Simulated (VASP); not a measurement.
# Ba8Zr8SO23 (a cell with a defect) in VASP: single point with LDA

Aim: the single point of Ba8Zr8SO23 (a cell with a defect) with LDA.

Everything below comes from runs of VASP 6.6.1. Logs are shortened: lines on timing, memory, paths and dates and some standing lists are left out, and cuts for length are marked.

## 1. The cell of the first run

The cell holds a defect, 40 atoms: a = 8.383 Å, b = 8.383 Å, c = 8.383 Å, α = 90.00°, β = 90.00°, γ = 90.00°.

## 2. Single point, LDA

INCAR

```
SYSTEM = Ba8Zr8SO23
  ALGO = Normal
  EDIFF = 1E-7
  ENCUT = 520
  GGA = CA
  ISIF = 2
  ISMEAR = 0
  LASPH = .True.
  LCHARG = .False.
  LREAL = Auto
  LUSENCCL = .False.
  LWAVE = .False.
  NBANDS = 186
  NELM = 60
  PREC = Accurate
  SIGMA = 0.01
```

KPOINTS

```
k-points
0
Gamma
  2 2 2
  0 0 0
```

POSCAR

```
Ba8Zr8SO23
1.0
    8.3826800000      0.0000000000      0.0000000000
    0.0000000000      8.3826800000      0.0000000000
    0.0000000000      0.0000000000      8.3826800000
Ba Zr S O
8 8 1 23
Direct
    0.0000000000     -0.0077549518     -0.0077549518
    0.0000000000     -0.0077549518      0.5077549518
    0.0000000000      0.5077549518     -0.0077549518
    0.0000000000      0.5077549518      0.5077549518
    0.5000000000     -0.0026033038     -0.0026033038
    0.5000000000     -0.0026033038      0.5026033038
    0.5000000000      0.5026033038     -0.0026033038
    0.5000000000      0.5026033038      0.5026033038
    0.2728605815      0.2500000000      0.2500000000
    0.2522469602      0.2500000000      0.7500000000
    0.2522469602      0.7500000000      0.2500000000
    0.2505127255      0.7500000000      0.7500000000
    0.7271394185      0.2500000000      0.2500000000
    0.7477530398      0.2500000000      0.7500000000
    0.7477530398      0.7500000000      0.2500000000
    0.7494872745      0.7500000000      0.7500000000
    0.0000000000      0.2500000000      0.2500000000
    0.0000000000      0.2500000000      0.7500000000
    0.0000000000      0.7500000000      0.2500000000
    0.0000000000      0.7500000000      0.7500000000
    0.5000000000      0.2500000000      0.2500000000
    0.5000000000      0.2500000000      0.7500000000
    0.5000000000      0.7500000000      0.2500000000
    0.5000000000      0.7500000000      0.7500000000
    0.2673752999     -0.0014673989      0.2500000000
    0.2461059948     -0.0009250970      0.7500000000
    0.2673752999      0.5014673989      0.2500000000
    0.2461059948      0.5009250970      0.7500000000
    0.7326247001     -0.0014673989      0.2500000000
    0.7538940052     -0.0009250970      0.7500000000
    0.7326247001      0.5014673989      0.2500000000
    0.7538940052      0.5009250970      0.7500000000
    0.2673752999      0.2500000000     -0.0014673989
    0.2673752999      0.2500000000      0.5014673989
    0.2461059948      0.7500000000     -0.0009250970
    0.2461059948      0.7500000000      0.5009250970
    0.7326247001      0.2500000000     -0.0014673989
    0.7326247001      0.2500000000      0.5014673989
    0.7538940052      0.7500000000     -0.0009250970
    0.7538940052      0.7500000000      0.5009250970
```

Potentials or basis: VASP PAW LDA potentials, release 64 (Ba_sv, Zr_sv, S, O).

The run is started by

```console
> cat potpaw_LDA.64/Ba_sv/POTCAR potpaw_LDA.64/Zr_sv/POTCAR potpaw_LDA.64/S/POTCAR potpaw_LDA.64/O/POTCAR > POTCAR
> mpirun -np 1 vasp_std > vasp.out
```

OUTCAR:

```text
SYSTEM = Ba8Zr8SO23
   EDIFF = 1E-7
   ENCUT = 520
   GGA = CA
   ISIF = 2
   ISMEAR = 0
   LASPH = .True.
   LREAL = Auto
   NELM = 60
   PREC = Accurate

 ion  position               nearest neighbor table
   1  0.000  0.992  0.992-  20 2.87  26 2.90  30 2.90  35 2.90  39 2.90  19 2.97  18 2.97  17 3.06
                            33 3.11  29 3.11  37 3.11  25 3.11  12 3.56  16 3.56  10 3.64  14 3.64
   2  0.000  0.992  0.508-  20 2.87  26 2.90  30 2.90  36 2.90  40 2.90  19 2.97  18 2.97  17 3.06
                            34 3.11  29 3.11  38 3.11  25 3.11  12 3.56  16 3.56  10 3.64  14 3.64
   3  0.000  0.508  0.992-  20 2.87  28 2.90  32 2.90  35 2.90  39 2.90  19 2.97  18 2.97  17 3.06
                            33 3.11  31 3.11  37 3.11  27 3.11  12 3.56  16 3.56  10 3.64  14 3.64
   4  0.000  0.508  0.508-  20 2.87  28 2.90  32 2.90  36 2.90  40 2.90  19 2.97  18 2.97  17 3.06
                            34 3.11  31 3.11  38 3.11  27 3.11  12 3.56  16 3.56  10 3.64  14 3.64
   5  0.500  0.997  0.997-  25 2.88  29 2.88  33 2.88  37 2.88  24 2.93  23 2.96  22 2.96  26 2.97
                            35 2.97  30 2.97  39 2.97  21 2.99   9 3.55  13 3.55  12 3.60  16 3.60
   6  0.500  0.997  0.503-  25 2.88  29 2.88  34 2.88  38 2.88  24 2.93  23 2.96  22 2.96  26 2.97
                            36 2.97  30 2.97  40 2.97  21 2.99   9 3.55  13 3.55  12 3.60  16 3.60
   7  0.500  0.503  0.997-  27 2.88  31 2.88  33 2.88  37 2.88  24 2.93  23 2.96  22 2.96  28 2.97
                            35 2.97  32 2.97  39 2.97  21 2.99   9 3.55  13 3.55  12 3.60  16 3.60
   8  0.500  0.503  0.503-  27 2.88  31 2.88  34 2.88  38 2.88  24 2.93  23 2.96  22 2.96  28 2.97
                            36 2.97  32 2.97  40 2.97  21 2.99   9 3.55  13 3.55  12 3.60  16 3.60
   9  0.273  0.250  0.250-  21 1.90  25 2.11  27 2.11  33 2.11  34 2.11  17 2.29   7 3.55   8 3.55
                             5 3.55   6 3.55  13 3.81   4 3.82   1 3.82   2 3.82   3 3.82
  10  0.252  0.250  0.750-  22 2.08  33 2.09  34 2.09  26 2.10  28 2.10  18 2.11   7 3.62   8 3.62
                             5 3.62   6 3.62   3 3.64   4 3.64   1 3.64   2 3.64
  11  0.252  0.750  0.250-  23 2.08  25 2.09  27 2.09  35 2.10  36 2.10  19 2.11   7 3.62   8 3.62
                             5 3.62   6 3.62   3 3.64   4 3.64   1 3.64   2 3.64
  12  0.251  0.750  0.750-  26 2.09  28 2.09  35 2.09  36 2.09  24 2.09  20 2.10   3 3.56   4 3.56
                             1 3.56   2 3.56   7 3.60   8 3.60   5 3.60   6 3.60
  13  0.727  0.250  0.250-  21 1.90  29 2.11  31 2.11  37 2.11  38 2.11  17 2.29   7 3.55   8 3.55
                             5 3.55   6 3.55   9 3.81   4 3.82   1 3.82   2 3.82   3 3.82
  14  0.748  0.250  0.750-  22 2.08  37 2.09  38 2.09  30 2.10  32 2.10  18 2.11   7 3.62   8 3.62
                             5 3.62   6 3.62   3 3.64   4 3.64   1 3.64   2 3.64
  15  0.748  0.750  0.250-  23 2.08  29 2.09  31 2.09  39 2.10  40 2.10  19 2.11   7 3.62   8 3.62
                             5 3.62   6 3.62   3 3.64   4 3.64   1 3.64   2 3.64
  16  0.749  0.750  0.750-  30 2.09  32 2.09  39 2.09  40 2.09  24 2.09  20 2.10   3 3.56   4 3.56
                             1 3.56   2 3.56   7 3.60   8 3.60   5 3.60   6 3.60
  17  0.000  0.250  0.250-   9 2.29  13 2.29   3 3.06   4 3.06   1 3.06   2 3.06
  18  0.000  0.250  0.750-  10 2.11  14 2.11   3 2.97   4 2.97   1 2.97   2 2.97
  19  0.000  0.750  0.250-  11 2.11  15 2.11   3 2.97   4 2.97   1 2.97   2 2.97
  20  0.000  0.750  0.750-  12 2.10  16 2.10   3 2.87   4 2.87   1 2.87   2 2.87
  21  0.500  0.250  0.250-   9 1.90  13 1.90   7 2.99   8 2.99   5 2.99   6 2.99
  22  0.500  0.250  0.750-  10 2.08  14 2.08   7 2.96   8 2.96   5 2.96   6 2.96
[... 16 lines left out ...]
  39  0.754  0.750  0.999-  16 2.09  15 2.10   1 2.90   3 2.90   5 2.97   7 2.97
  40  0.754  0.750  0.501-  16 2.09  15 2.10   2 2.90   4 2.90   6 2.97   8 2.97

  LATTYP: Found a simple cubic cell.
 ALAT       =     8.3826800000

  Lattice vectors:

 A1 = (   8.3826800000,   0.0000000000,   0.0000000000)
 A2 = (   0.0000000000,   8.3826800000,   0.0000000000)
 A3 = (   0.0000000000,   0.0000000000,   8.3826800000)

Analysis of symmetry for initial positions (statically):
=====================================================================
 Subroutine PRICEL returns:
 Original cell was already a primitive cell.

 Routine SETGRP: Setting up the symmetry group for a
 simple cubic supercell.

 Subroutine GETGRP returns: Found 16 space group operations
 (whereof  4 operations were pure point group operations)
 out of a pool of 48 trial point group operations.

The static configuration has the point symmetry C_2v.
 The point group associated with its full space group is D_4h.

Analysis of symmetry for dynamics (positions and initial velocities):
=====================================================================
 Subroutine PRICEL returns:
 Original cell was already a primitive cell.

 Routine SETGRP: Setting up the symmetry group for a
 simple cubic supercell.

 Subroutine GETGRP returns: Found 16 space group operations
 (whereof  4 operations were pure point group operations)
 out of a pool of 48 trial point group operations.

The dynamic configuration has the point symmetry C_2v.
[... 113 lines left out ...]
 Generating k-lattice:

  Cartesian coordinates                     Fractional coordinates (reciprocal lattice)
     0.059646796  0.000000000  0.000000000     0.500000000  0.000000000  0.000000000
     0.000000000  0.059646796  0.000000000     0.000000000  0.500000000  0.000000000
     0.000000000  0.000000000  0.059646796     0.000000000  0.000000000  0.500000000

  Length of vectors
     0.059646796  0.059646796  0.059646796

  Shift w.r.t. Gamma in fractional coordinates (k-lattice)
     0.000000000  0.000000000  0.000000000

 Subroutine IBZKPT returns following result:
 ===========================================

 Found      6 irreducible k-points:

 Following reciprocal coordinates:
            Coordinates               Weight
  0.000000  0.000000  0.000000      1.000000
  0.500000  0.000000  0.000000      1.000000
  0.000000  0.500000  0.000000      2.000000
  0.500000  0.500000  0.000000      2.000000
  0.000000  0.500000  0.500000      1.000000
  0.500000  0.500000  0.500000      1.000000
   k-points           NKPTS =      6   k-points in BZ     NKDIM =      6   number of bands    NBANDS=    186
   number of dos      NEDOS =    301   number of ions     NIONS =     40
   total plane-waves  NPLWV = 262144
   dimension x,y,z NGX =    64 NGY =   64 NGZ =   64
   dimension x,y,z NGXF=   128 NGYF=  128 NGZF=  128
   ions per type =               8   8   1  23
   NGX,Y,Z   is equivalent  to a cutoff of  12.69, 12.69, 12.69 a.u.
   NGXF,Y,Z  is equivalent  to a cutoff of  25.39, 25.39, 25.39 a.u.
 SYSTEM =  Ba8Zr8SO23
   PREC   = accura    normal or accurate (medium, high low for compatibility)
   ISTART =      0    job   : 0-new  1-cont  2-samecut
   ICHARG =      2    charge: 1-file 2-atom 10-const
   ISPIN  =      1    spin polarized calculation?
   LNONCOLLINEAR =      F non collinear calculations
   LSORBIT =      F    spin-orbit coupling
   LASPH  =      T    aspherical Exc in radial PAW
   ENCUT  =  520.0 eV  38.22 Ry    6.18 a.u.  15.59 15.59 15.59*2*pi/ulx,y,z
   NELM   =     60;   NELMIN=  2; NELMDL= -5     # of ELM steps
   EDIFF  = 0.1E-06   stopping-criterion for ELM
   LREAL  =      T    real-space projection
   EDIFFG = 0.1E-05   stopping-criterion for IOM
   NSW    =      0    number of steps for IOM
   IBRION =     -1    ionic relax: 0-MD 1-quasi-New 2-CG
   NFREE  =      0    steps in history (QN), initial steepest desc. (CG)
   ISIF   =      2    stress and relaxation
   ISYM   =      2    0-nonsym 1-usesym 2-fastsym
   POTIM  = 0.5000    time-step for ionic-motion
   TEBEG  =    0.0;   TEEND  =   0.0 temperature during run
   PSTRESS=    0.0 pullay stress
   NELECT =     320.0000    total number of electrons
   NUPDOWN=      -1.0000    fix difference up-down
   EMIN   =  10.00;   EMAX   =-10.00  energy-range for DOS
   EFERMI =   0.00;   METHOD = LEGACY
   ISMEAR =     0;   SIGMA  =   0.01  broadening in eV -4-tet -1-fermi 0-gaus
   EFERMI_NEDOS =   21; number of points for ismear=-14 and -15
   IALGO  =     38    algorithm
   IMIX   =      4    mixing-type and parameters
     AMIX     =   0.40;   BMIX     =  1.00
     AMIX_MAG =   1.60;   BMIX_MAG =  1.00
  volume/ion in A,a.u.               =      14.73        99.38
  Fermi-wavevector in a.u.,A,eV,Ry     =   1.335802  2.524299 24.277770  1.784366
  Thomas-Fermi vector in A             =   2.464478
   LORBIT       =      0    0 simple, 1 ext, 2 COOP (PROOUT), +10 PAW based schemes
   GGA     = CA    functional components
   LHFCALC =     F    Hartree Fock is set to
   AEXX    =    0.0000 exact exchange contribution
   IVDW    =     0    specifies the selected vdW correction
   LEPSILON=     F    determine dielectric tensor
   LRPA    =     F    only Hartree local field effects (RPA)
 non-spin polarized calculation
 Gauss-broadening in eV      SIGMA  =   0.01
  energy-cutoff  :      520.00
  volume of cell :      589.05
 maximum number of plane-waves:     15984
 NGX is ok and might be reduce to    64
   NGX = 31   NGY = 31   NGZ = 31

 number of electron     320.0000016 magnetization

 Free energy of the ion-electron system (eV)
  ---------------------------------------------------
  ext. energy  EPLUGINS =         0.00000000
  ---------------------------------------------------
  free energy    TOTEN  =      -360.18449902 eV

  energy without entropy =     -360.18449902  energy(sigma->0) =     -360.18449902

 E-fermi :   4.2456     XC(G=0): -11.2839

 val. band max:        4.0878430931   @ k =   0.0000   0.0000   0.0000
 cond. band min:       6.6161532253   @ k =   0.0000   0.0000   0.0000
 fundamental gap:      2.5283101322
 Fermi energy:         4.2455865891

 k-point     1 :       0.0000    0.0000    0.0000
  band No.  band energies     occupation
      1     -43.0790      2.00000
      2     -43.0755      2.00000
      3     -42.9734      2.00000
      4     -42.9734      2.00000
      5     -42.9700      2.00000
      6     -42.9700      2.00000
[... 1039 lines left out ...]
    171       8.5590      0.00000
    172       8.5706      0.00000
 [bands above 172 left out]

------------------------ aborting loop because EDIFF is reached ----------------------------------------

  FORCE on cell =-STRESS in cart. coord.  units (eV):
  Direction    XX          YY          ZZ          XY          YZ          ZX
  --------------------------------------------------------------------------------------
  -------------------------------------------------------------------------------------
  Total       25.1302031     -7.0935631     -7.0935631     -0.0000000      0.0000000     -0.0000000
  in kB       68.3530530    -19.2941814    -19.2941814     -0.0000000      0.0000000     -0.0000000
  external PRESSURE =       9.9215634 kB  Pullay stress =       0.0000000 kB

 VOLUME and BASIS-vectors are now :
 -----------------------------------------------------------------------------
  energy-cutoff  :      520.00
  volume of cell :      589.05
      direct lattice vectors                 reciprocal lattice vectors
     8.382680000  0.000000000  0.000000000     0.119293591  0.000000000  0.000000000
     0.000000000  8.382680000  0.000000000     0.000000000  0.119293591  0.000000000
     0.000000000  0.000000000  8.382680000     0.000000000  0.000000000  0.119293591

 POSITION                                       TOTAL-FORCE (eV/Angst)
 -----------------------------------------------------------------------------------
      0.00000      8.31767      8.31767         0.000000      0.024372      0.024372
      0.00000      8.31767      4.25635         0.000000      0.024372     -0.024372
      0.00000      4.25635      8.31767         0.000000     -0.024372      0.024372
      0.00000      4.25635      4.25635         0.000000     -0.024372     -0.024372
      4.19134      8.36086      8.36086         0.000000     -0.014430     -0.014430
      4.19134      8.36086      4.21316         0.000000     -0.014430      0.014430
[... 32 lines left out ...]
      6.31965      6.28701      8.37493        -0.020023     -0.000000      0.007068
      6.31965      6.28701      4.19909        -0.020023     -0.000000     -0.007068
 -----------------------------------------------------------------------------------
    total drift:                                0.000000     -0.000000     -0.000000

  FREE ENERGIE OF THE ION-ELECTRON SYSTEM (eV)
  ---------------------------------------------------
  free  energy   TOTEN  =      -360.1844990188 eV

  energy  without entropy=     -360.1844990188  energy(sigma->0) =     -360.18449902
```

It took 68 s on 1 × NVIDIA H100 80GB with 1 thread of Intel Xeon Platinum 8481C at 2.70GHz (Sapphire Rapids), shared host; peak memory 1.7 GiB.

What came out:

- Free energy: -360.1845 eV
- Pressure: 1.0 GPa
- Largest force: 0.152 eV/Å
- Band gap on the k mesh: 2.53 eV

Forces on the atoms (eV/Å):
```
Ba   0.000  0.024  0.024
Ba   0.000  0.024 -0.024
Ba   0.000 -0.024  0.024
Ba   0.000 -0.024 -0.024
Ba   0.000 -0.014 -0.014
Ba   0.000 -0.014  0.014
Ba   0.000  0.014 -0.014
Ba   0.000  0.014  0.014
Zr  -0.152  0.000  0.000
Zr  -0.023  0.000  0.000
Zr  -0.023  0.000  0.000
Zr  -0.010  0.000  0.000
Zr   0.152  0.000  0.000
Zr   0.023  0.000  0.000
Zr   0.023  0.000  0.000
Zr   0.010  0.000  0.000
S    0.000  0.000  0.000
O    0.000  0.000  0.000
O    0.000  0.000  0.000
O    0.000  0.000  0.000
O    0.000  0.000  0.000
O    0.000  0.000  0.000
O    0.000  0.000  0.000
O    0.000  0.000  0.000
O   -0.020  0.009  0.000
O    0.020  0.007  0.000
O   -0.020 -0.009  0.000
O    0.020 -0.007  0.000
O    0.020  0.009  0.000
O   -0.020  0.007  0.000
O    0.020 -0.009  0.000
O   -0.020 -0.007  0.000
O   -0.020  0.000  0.009
O   -0.020  0.000 -0.009
O    0.020  0.000  0.007
O    0.020  0.000 -0.007
O    0.020  0.000  0.009
O    0.020  0.000 -0.009
O   -0.020  0.000  0.007
O   -0.020  0.000 -0.007
```

Caveat: spin-orbit coupling is left out, which moves the levels of the heavy elements.
